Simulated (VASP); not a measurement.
# P2W (C2/m) in VASP: single point with PBEsol

Aim: the single point of P2W with PBEsol.

Program: VASP 6.6.1. These are calculated values, not measurements. Logs are shortened: lines on timing, memory, paths and dates and some standing lists are left out, and cuts for length are marked.

## (1) The cell of the first run

The structure is monoclinic, space group C2/m (No. 12). The conventional cell has a = 8.458 Å, b = 3.148 Å, c = 7.450 Å, α = 90.00°, β = 119.24°, γ = 90.00°. P (site symmetry m) has 3 P at 2.19 to 2.62 Å and 3 W at 2.46 to 2.47 Å within 2.9 Å. P (site symmetry m) has 5 W at 2.49 to 2.62 Å and 11 P at 2.71 to 3.74 Å within 3.8 Å. Within 3.2 Å of W (site symmetry m) lie 8 P at 2.46 to 2.62 Å and 3 W at 2.92 to 3.15 Å.

## (2) Single point, PBEsol

Input file INCAR:

```
PREC = Accurate ; ENCUT = 520
EDIFF = 1E-6 ; ISMEAR = 0
SIGMA = 0.05 ; LREAL = False
LASPH = True ; NELM = 60
ALGO = Normal ; ISIF = 2
LWAVE = False ; LCHARG = False
GGA = PS ; NBANDS = 33
```

Input file KPOINTS:

```
regular mesh
0
Gamma
  8 8 4
```

Input file POSCAR:

```
P2W
1.0
    4.2288323566     -1.5737983492      0.0014830159
    4.2288323566      1.5737983492      0.0014830159
   -3.6408338081      0.0000000000      6.4995970625
P W
4 2
Direct
    0.1385875037      0.1385875037      0.0247780271
    0.8614124963      0.8614124963      0.9752219729
    0.6013520483      0.6013520483      0.3996045434
    0.3986479517      0.3986479517      0.6003954566
    0.8423145298      0.8423145298      0.2936833724
    0.1576854702      0.1576854702      0.7063166276
```

Potentials or basis: VASP PAW PBE potentials, release 64 (P, W_sv).

Run with:

```console
cat potpaw_PBE.64/P/POTCAR potpaw_PBE.64/W_sv/POTCAR > POTCAR
mpirun -np 1 vasp_std > vasp.out
```

OUTCAR:

```text
PREC = Accurate
   ENCUT = 520
   EDIFF = 1E-6
   ISMEAR = 0
   LREAL = False
   LASPH = True
   NELM = 60
   ISIF = 2
   GGA = PS

 ion  position               nearest neighbor table
   1  0.139  0.139  0.025-   2 2.19   6 2.46   5 2.47   5 2.47   2 2.62   2 2.62
   2  0.861  0.861  0.975-   1 2.19   5 2.46   6 2.47   6 2.47   1 2.62   1 2.62
   3  0.601  0.601  0.400-   5 2.49   5 2.49   5 2.52   6 2.62   6 2.62   4 2.71   4 2.71   4 2.77

   4  0.399  0.399  0.600-   6 2.49   6 2.49   6 2.52   5 2.62   5 2.62   3 2.71   3 2.71   3 2.77

   5  0.842  0.842  0.294-   2 2.46   1 2.47   1 2.47   3 2.49   3 2.49   3 2.52   4 2.62   4 2.62
                             6 2.92
   6  0.158  0.158  0.706-   1 2.46   2 2.47   2 2.47   4 2.49   4 2.49   4 2.52   3 2.62   3 2.62
                             5 2.92

  LATTYP: Found a base centered monoclinic cell.
 ALAT       =     8.4576652333
 B/A-ratio  =     0.3721590547
 C/A-ratio  =     0.8808413498
 COS(beta)  =    -0.4884056365

  Lattice vectors:

 A1 = (   4.2288323566,  -1.5737983492,   0.0014830159)
 A2 = (   4.2288323566,   1.5737983492,   0.0014830159)
 A3 = (  -3.6408338081,   0.0000000000,   6.4995970625)

Analysis of symmetry for initial positions (statically):
=====================================================================
 Subroutine PRICEL returns:
 Original cell was already a primitive cell.

 Routine SETGRP: Setting up the symmetry group for a
 base centered monoclinic supercell.

 Subroutine GETGRP returns: Found  4 space group operations
 (whereof  4 operations were pure point group operations)
 out of a pool of  4 trial point group operations.

The static configuration has the point symmetry C_2h.

Analysis of symmetry for dynamics (positions and initial velocities):
=====================================================================
 Subroutine PRICEL returns:
 Original cell was already a primitive cell.

 Routine SETGRP: Setting up the symmetry group for a
 base centered monoclinic supercell.

 Subroutine GETGRP returns: Found  4 space group operations
 (whereof  4 operations were pure point group operations)
 out of a pool of  4 trial point group operations.

The dynamic configuration has the point symmetry C_2h.

 Subroutine INISYM returns: Found  4 space group operations
 (whereof  4 operations are pure point group operations),
 and found     1 'primitive' translations

----------------------------------------------------------------------------------------

                                     Primitive cell

  volume of cell :      86.5309

  direct lattice vectors                    reciprocal lattice vectors
     4.228832357 -1.573798349  0.001483016     0.118212725 -0.317702710  0.066218395
     4.228832357  1.573798349  0.001483016     0.118212725  0.317702710  0.066218395
    -3.640833808  0.000000000  6.499597063    -0.000053945  0.000000000  0.153825473

  length of vectors
     4.512190881  4.512190881  7.449861260     0.345389832  0.345389832  0.153825483

  position of ions in fractional coordinates (direct lattice)
     0.138587504  0.138587504  0.024778027
     0.861412496  0.861412496  0.975221973
     0.601352048  0.601352048  0.399604543
     0.398647952  0.398647952  0.600395457
     0.842314530  0.842314530  0.293683372
     0.157685470  0.157685470  0.706316628

  ion indices of the primitive-cell ions
   primitive index   ion index
                 1           1
                 2           2
                 3           3
                 4           4
                 5           5
                 6           6

----------------------------------------------------------------------------------------

 KPOINTS: regular mesh

Automatic generation of k-mesh.
 Grid dimensions read from file:
 generate k-points for:    8    8    4

 Generating k-lattice:

  Cartesian coordinates                     Fractional coordinates (reciprocal lattice)
     0.014776591 -0.039712839  0.008277299     0.125000000 -0.000000000  0.000000000
     0.014776591  0.039712839  0.008277299    -0.000000000  0.125000000  0.000000000
    -0.000013486  0.000000000  0.038456368    -0.000000000 -0.000000000  0.250000000

  Length of vectors
     0.043173729  0.043173729  0.038456371

  Shift w.r.t. Gamma in fractional coordinates (k-lattice)
     0.000000000  0.000000000  0.000000000

 Subroutine IBZKPT returns following result:
 ===========================================

 Found     78 irreducible k-points:

 Following reciprocal coordinates:
            Coordinates               Weight
  0.000000  0.000000  0.000000      1.000000
  0.125000  0.000000  0.000000      4.000000
  0.250000  0.000000  0.000000      4.000000
  0.375000  0.000000  0.000000      4.000000
  0.500000  0.000000  0.000000      2.000000
  0.125000  0.125000  0.000000      2.000000
[... 16 lines left out ...]
  0.125000  0.000000  0.250000      4.000000
  0.250000  0.000000  0.250000      4.000000
 [... further k-points ...]
   k-points           NKPTS =     78   k-points in BZ     NKDIM =     78   number of bands    NBANDS=     33
   number of dos      NEDOS =    301   number of ions     NIONS =      6
   total plane-waves  NPLWV =  72576
   dimension x,y,z NGX =    36 NGY =   36 NGZ =   56
   dimension x,y,z NGXF=    72 NGYF=   72 NGZF=  112
   ions per type =               4   2
   NGX,Y,Z   is equivalent  to a cutoff of  13.26, 13.26, 12.50 a.u.
   NGXF,Y,Z  is equivalent  to a cutoff of  26.53, 26.53, 24.99 a.u.
 SYSTEM =  unknown system
   PREC   = accura    normal or accurate (medium, high low for compatibility)
   ISTART =      0    job   : 0-new  1-cont  2-samecut
   ICHARG =      2    charge: 1-file 2-atom 10-const
   ISPIN  =      1    spin polarized calculation?
   LNONCOLLINEAR =      F non collinear calculations
   LSORBIT =      F    spin-orbit coupling
   LASPH  =      T    aspherical Exc in radial PAW
   ENCUT  =  520.0 eV  38.22 Ry    6.18 a.u.   8.39  8.39 13.85*2*pi/ulx,y,z
   NELM   =     60;   NELMIN=  2; NELMDL= -5     # of ELM steps
   EDIFF  = 0.1E-05   stopping-criterion for ELM
   LREAL  =      F    real-space projection
   EDIFFG = 0.1E-04   stopping-criterion for IOM
   NSW    =      0    number of steps for IOM
   IBRION =     -1    ionic relax: 0-MD 1-quasi-New 2-CG
   NFREE  =      0    steps in history (QN), initial steepest desc. (CG)
   ISIF   =      2    stress and relaxation
   ISYM   =      2    0-nonsym 1-usesym 2-fastsym
   POTIM  = 0.5000    time-step for ionic-motion
   TEBEG  =    0.0;   TEEND  =   0.0 temperature during run
   PSTRESS=    0.0 pullay stress
   NELECT =      48.0000    total number of electrons
   NUPDOWN=      -1.0000    fix difference up-down
   EMIN   =  10.00;   EMAX   =-10.00  energy-range for DOS
   EFERMI =   0.00;   METHOD = LEGACY
   ISMEAR =     0;   SIGMA  =   0.05  broadening in eV -4-tet -1-fermi 0-gaus
   EFERMI_NEDOS =   21; number of points for ismear=-14 and -15
   IALGO  =     38    algorithm
   IMIX   =      4    mixing-type and parameters
     AMIX     =   0.40;   BMIX     =  1.00
     AMIX_MAG =   1.60;   BMIX_MAG =  1.00
  volume/ion in A,a.u.               =      14.42        97.32
  Fermi-wavevector in a.u.,A,eV,Ry     =   1.345132  2.541930 24.618100  1.809379
  Thomas-Fermi vector in A             =   2.473069
   LORBIT       =      0    0 simple, 1 ext, 2 COOP (PROOUT), +10 PAW based schemes
   GGA     = PS    functional components
   LHFCALC =     F    Hartree Fock is set to
   AEXX    =    0.0000 exact exchange contribution
   IVDW    =     0    specifies the selected vdW correction
   LEPSILON=     F    determine dielectric tensor
   LRPA    =     F    only Hartree local field effects (RPA)
 non-spin polarized calculation
 Gauss-broadening in eV      SIGMA  =   0.05
  energy-cutoff  :      520.00
  volume of cell :       86.53
 maximum number of plane-waves:      2347
 NGX is ok and might be reduce to    36
   NGX = 17   NGY = 17   NGZ = 27

 number of electron      48.0000001 magnetization

 Free energy of the ion-electron system (eV)
  ---------------------------------------------------
  ext. energy  EPLUGINS =         0.00000000
  ---------------------------------------------------
  free energy    TOTEN  =       -53.47994471 eV

  energy without entropy =      -53.47769669  energy(sigma->0) =      -53.47882070

 E-fermi :  10.8911     XC(G=0): -12.3665

 val. band max:       10.8778939805   @ k =   0.3750   0.3750   0.0000
 cond. band min:      10.8925255591   @ k =   0.3750   0.2500  -0.0000
 fundamental gap:      0.0146315786
 Fermi energy:        10.8910636151

 k-point     1 :       0.0000    0.0000    0.0000
  band No.  band energies     occupation
      1     -63.2898      2.00000
      2     -63.2759      2.00000
      3     -27.7838      2.00000
      4     -27.5427      2.00000
      5     -27.5368      2.00000
      6     -27.5116      2.00000
[... 25 lines left out ...]
     32      15.5431      0.00000
     33      15.6465      0.00000

 k-point     2 :       0.1250    0.0000    0.0000
  band No.  band energies     occupation
      1     -63.2883      2.00000
      2     -63.2745      2.00000
      3     -27.7770      2.00000
      4     -27.5772      2.00000
      5     -27.5490      2.00000
      6     -27.5400      2.00000
[... 25 lines left out ...]
     32      15.5959      0.00000
     33      15.9752      0.00000

 k-point     3 :       0.2500    0.0000    0.0000
  band No.  band energies     occupation
      1     -63.2846      2.00000
      2     -63.2709      2.00000
      3     -27.7606      2.00000
      4     -27.6735      2.00000
      5     -27.6401      2.00000
      6     -27.5337      2.00000
[... 25 lines left out ...]
     32      15.7462      0.00000
     33      15.8703      0.00000

 k-point     4 :       0.3750    0.0000    0.0000
  band No.  band energies     occupation
      1     -63.2810      2.00000
      2     -63.2674      2.00000
      3     -27.7682      2.00000
      4     -27.7442      2.00000
      5     -27.7299      2.00000
      6     -27.5272      2.00000
[... 25 lines left out ...]
     32      15.0409      0.00000
     33      15.9810      0.00000

 k-point     5 :       0.5000    0.0000    0.0000
  band No.  band energies     occupation
      1     -63.2795      2.00000
      2     -63.2660      2.00000
      3     -27.8068      2.00000
      4     -27.7671      2.00000
      5     -27.7371      2.00000
      6     -27.5244      2.00000
[... 604 lines left out ...]
 k-point    22 :      -0.0000   -0.0000    0.2500
  band No.  band energies     occupation
      1     -63.2897      2.00000
      2     -63.2760      2.00000
      3     -27.7775      2.00000
      4     -27.5481      2.00000
      5     -27.5375      2.00000
      6     -27.5109      2.00000
[... 25 lines left out ...]
     32      15.1234      0.00000
     33      15.9923      0.00000

 k-point    23 :       0.1250    0.0000    0.2500
  band No.  band energies     occupation
      1     -63.2882      2.00000
      2     -63.2746      2.00000
      3     -27.7694      2.00000
      4     -27.5780      2.00000
      5     -27.5505      2.00000
      6     -27.5444      2.00000
[... 25 lines left out ...]
     32      15.3756      0.00000
     33      16.4481      0.00000

 k-point    24 :       0.2500    0.0000    0.2500
  band No.  band energies     occupation
      1     -63.2845      2.00000
      2     -63.2710      2.00000
      3     -27.7545      2.00000
      4     -27.6737      2.00000
      5     -27.6398      2.00000
      6     -27.5390      2.00000
[... 25 lines left out ...]
     32      15.5532      0.00000
     33      15.9753      0.00000

 [... further k-points ...]

------------------------ aborting loop because EDIFF is reached ----------------------------------------

  FORCE on cell =-STRESS in cart. coord.  units (eV):
  Direction    XX          YY          ZZ          XY          YZ          ZX
  --------------------------------------------------------------------------------------
  -------------------------------------------------------------------------------------
  Total        0.1771919      0.1756079      0.1747123      0.0000000      0.0000000     -0.0008231
  in kB        3.2808264      3.2514975      3.2349150      0.0000000      0.0000000     -0.0152400
  external PRESSURE =       3.2557463 kB  Pullay stress =       0.0000000 kB

 VOLUME and BASIS-vectors are now :
 -----------------------------------------------------------------------------
  energy-cutoff  :      520.00
  volume of cell :       86.53
      direct lattice vectors                 reciprocal lattice vectors
     4.228832357 -1.573798349  0.001483016     0.118212725 -0.317702710  0.066218395
     4.228832357  1.573798349  0.001483016     0.118212725  0.317702710  0.066218395
    -3.640833808  0.000000000  6.499597063    -0.000053945  0.000000000  0.153825473

 POSITION                                       TOTAL-FORCE (eV/Angst)
 -----------------------------------------------------------------------------------
      1.08191      0.00000      0.16146        -0.020682      0.000000     -0.006126
      3.73492      0.00000      6.34110         0.020682      0.000000      0.006126
      3.63114      0.00000      2.59905         0.004885      0.000000     -0.006222
      1.18569      0.00000      3.90351        -0.004885      0.000000      0.006222
      6.05476      0.00000      1.91132        -0.002134      0.000000     -0.003468
     -1.23793      0.00000      4.59124         0.002134      0.000000      0.003468
 -----------------------------------------------------------------------------------
    total drift:                               -0.000000      0.000000      0.000000

  FREE ENERGIE OF THE ION-ELECTRON SYSTEM (eV)
  ---------------------------------------------------
  free  energy   TOTEN  =       -53.4799447081 eV

  energy  without entropy=      -53.4776966854  energy(sigma->0) =      -53.47882070
```

Wall time 6.4 min (1 thread of Intel Xeon 8259CL, shared host); peak memory 0.36 GiB.

What came out:

```
Free energy            : -53.4799 eV
Pressure               : 0.3 GPa
Largest force          : 0.022 eV/Å
Band gap on the k mesh : zero (bands 24 and 25 overlap by 0.66 eV)
```

Forces in eV/Å, atoms in the order of the input:
```
P   -0.021  0.000 -0.006
P    0.021  0.000  0.006
P    0.005  0.000 -0.006
P   -0.005  0.000  0.006
W   -0.002  0.000 -0.003
W    0.002  0.000  0.003
```

Levels at points of the mesh, in eV from the Fermi level:
| k point | band 20 | band 21 | band 22 | band 23 | band 24 | band 25 | band 26 | band 27 | band 28 | band 29 |
| --- | --- | --- | --- | --- | --- | --- | --- | --- | --- | --- |
| (0.00, 0.00, 0.00) | -3.06 | -2.35 | -2.22 | -1.89 | -0.34 | 0.42 | 1.09 | 1.75 | 2.92 | 3.73 |
| (0.50, 0.00, 0.00) | -3.73 | -3.57 | -2.90 | -1.97 | 0.30 | 1.62 | 1.71 | 2.05 | 2.45 | 2.78 |
| (0.50, 0.50, 0.00) | -2.26 | -1.91 | -1.16 | -1.06 | -0.47 | -0.30 | 1.50 | 1.95 | 1.98 | 2.94 |
| (0.00, 0.00, 0.50) | -3.06 | -3.04 | -1.55 | -1.44 | -1.07 | 1.45 | 1.75 | 2.07 | 2.31 | 2.62 |
| (0.50, 0.00, 0.50) | -3.28 | -3.15 | -2.76 | -1.83 | -0.99 | 0.69 | 1.38 | 2.20 | 2.94 | 3.17 |
| (0.50, 0.50, 0.50) | -2.45 | -1.99 | -1.95 | -0.99 | -0.49 | 0.60 | 1.12 | 1.21 | 2.24 | 2.54 |

Caveat: the PAW data sets were made with another functional, which shifts forces and pressure a little; spin-orbit coupling is left out, which moves the levels of the heavy elements.
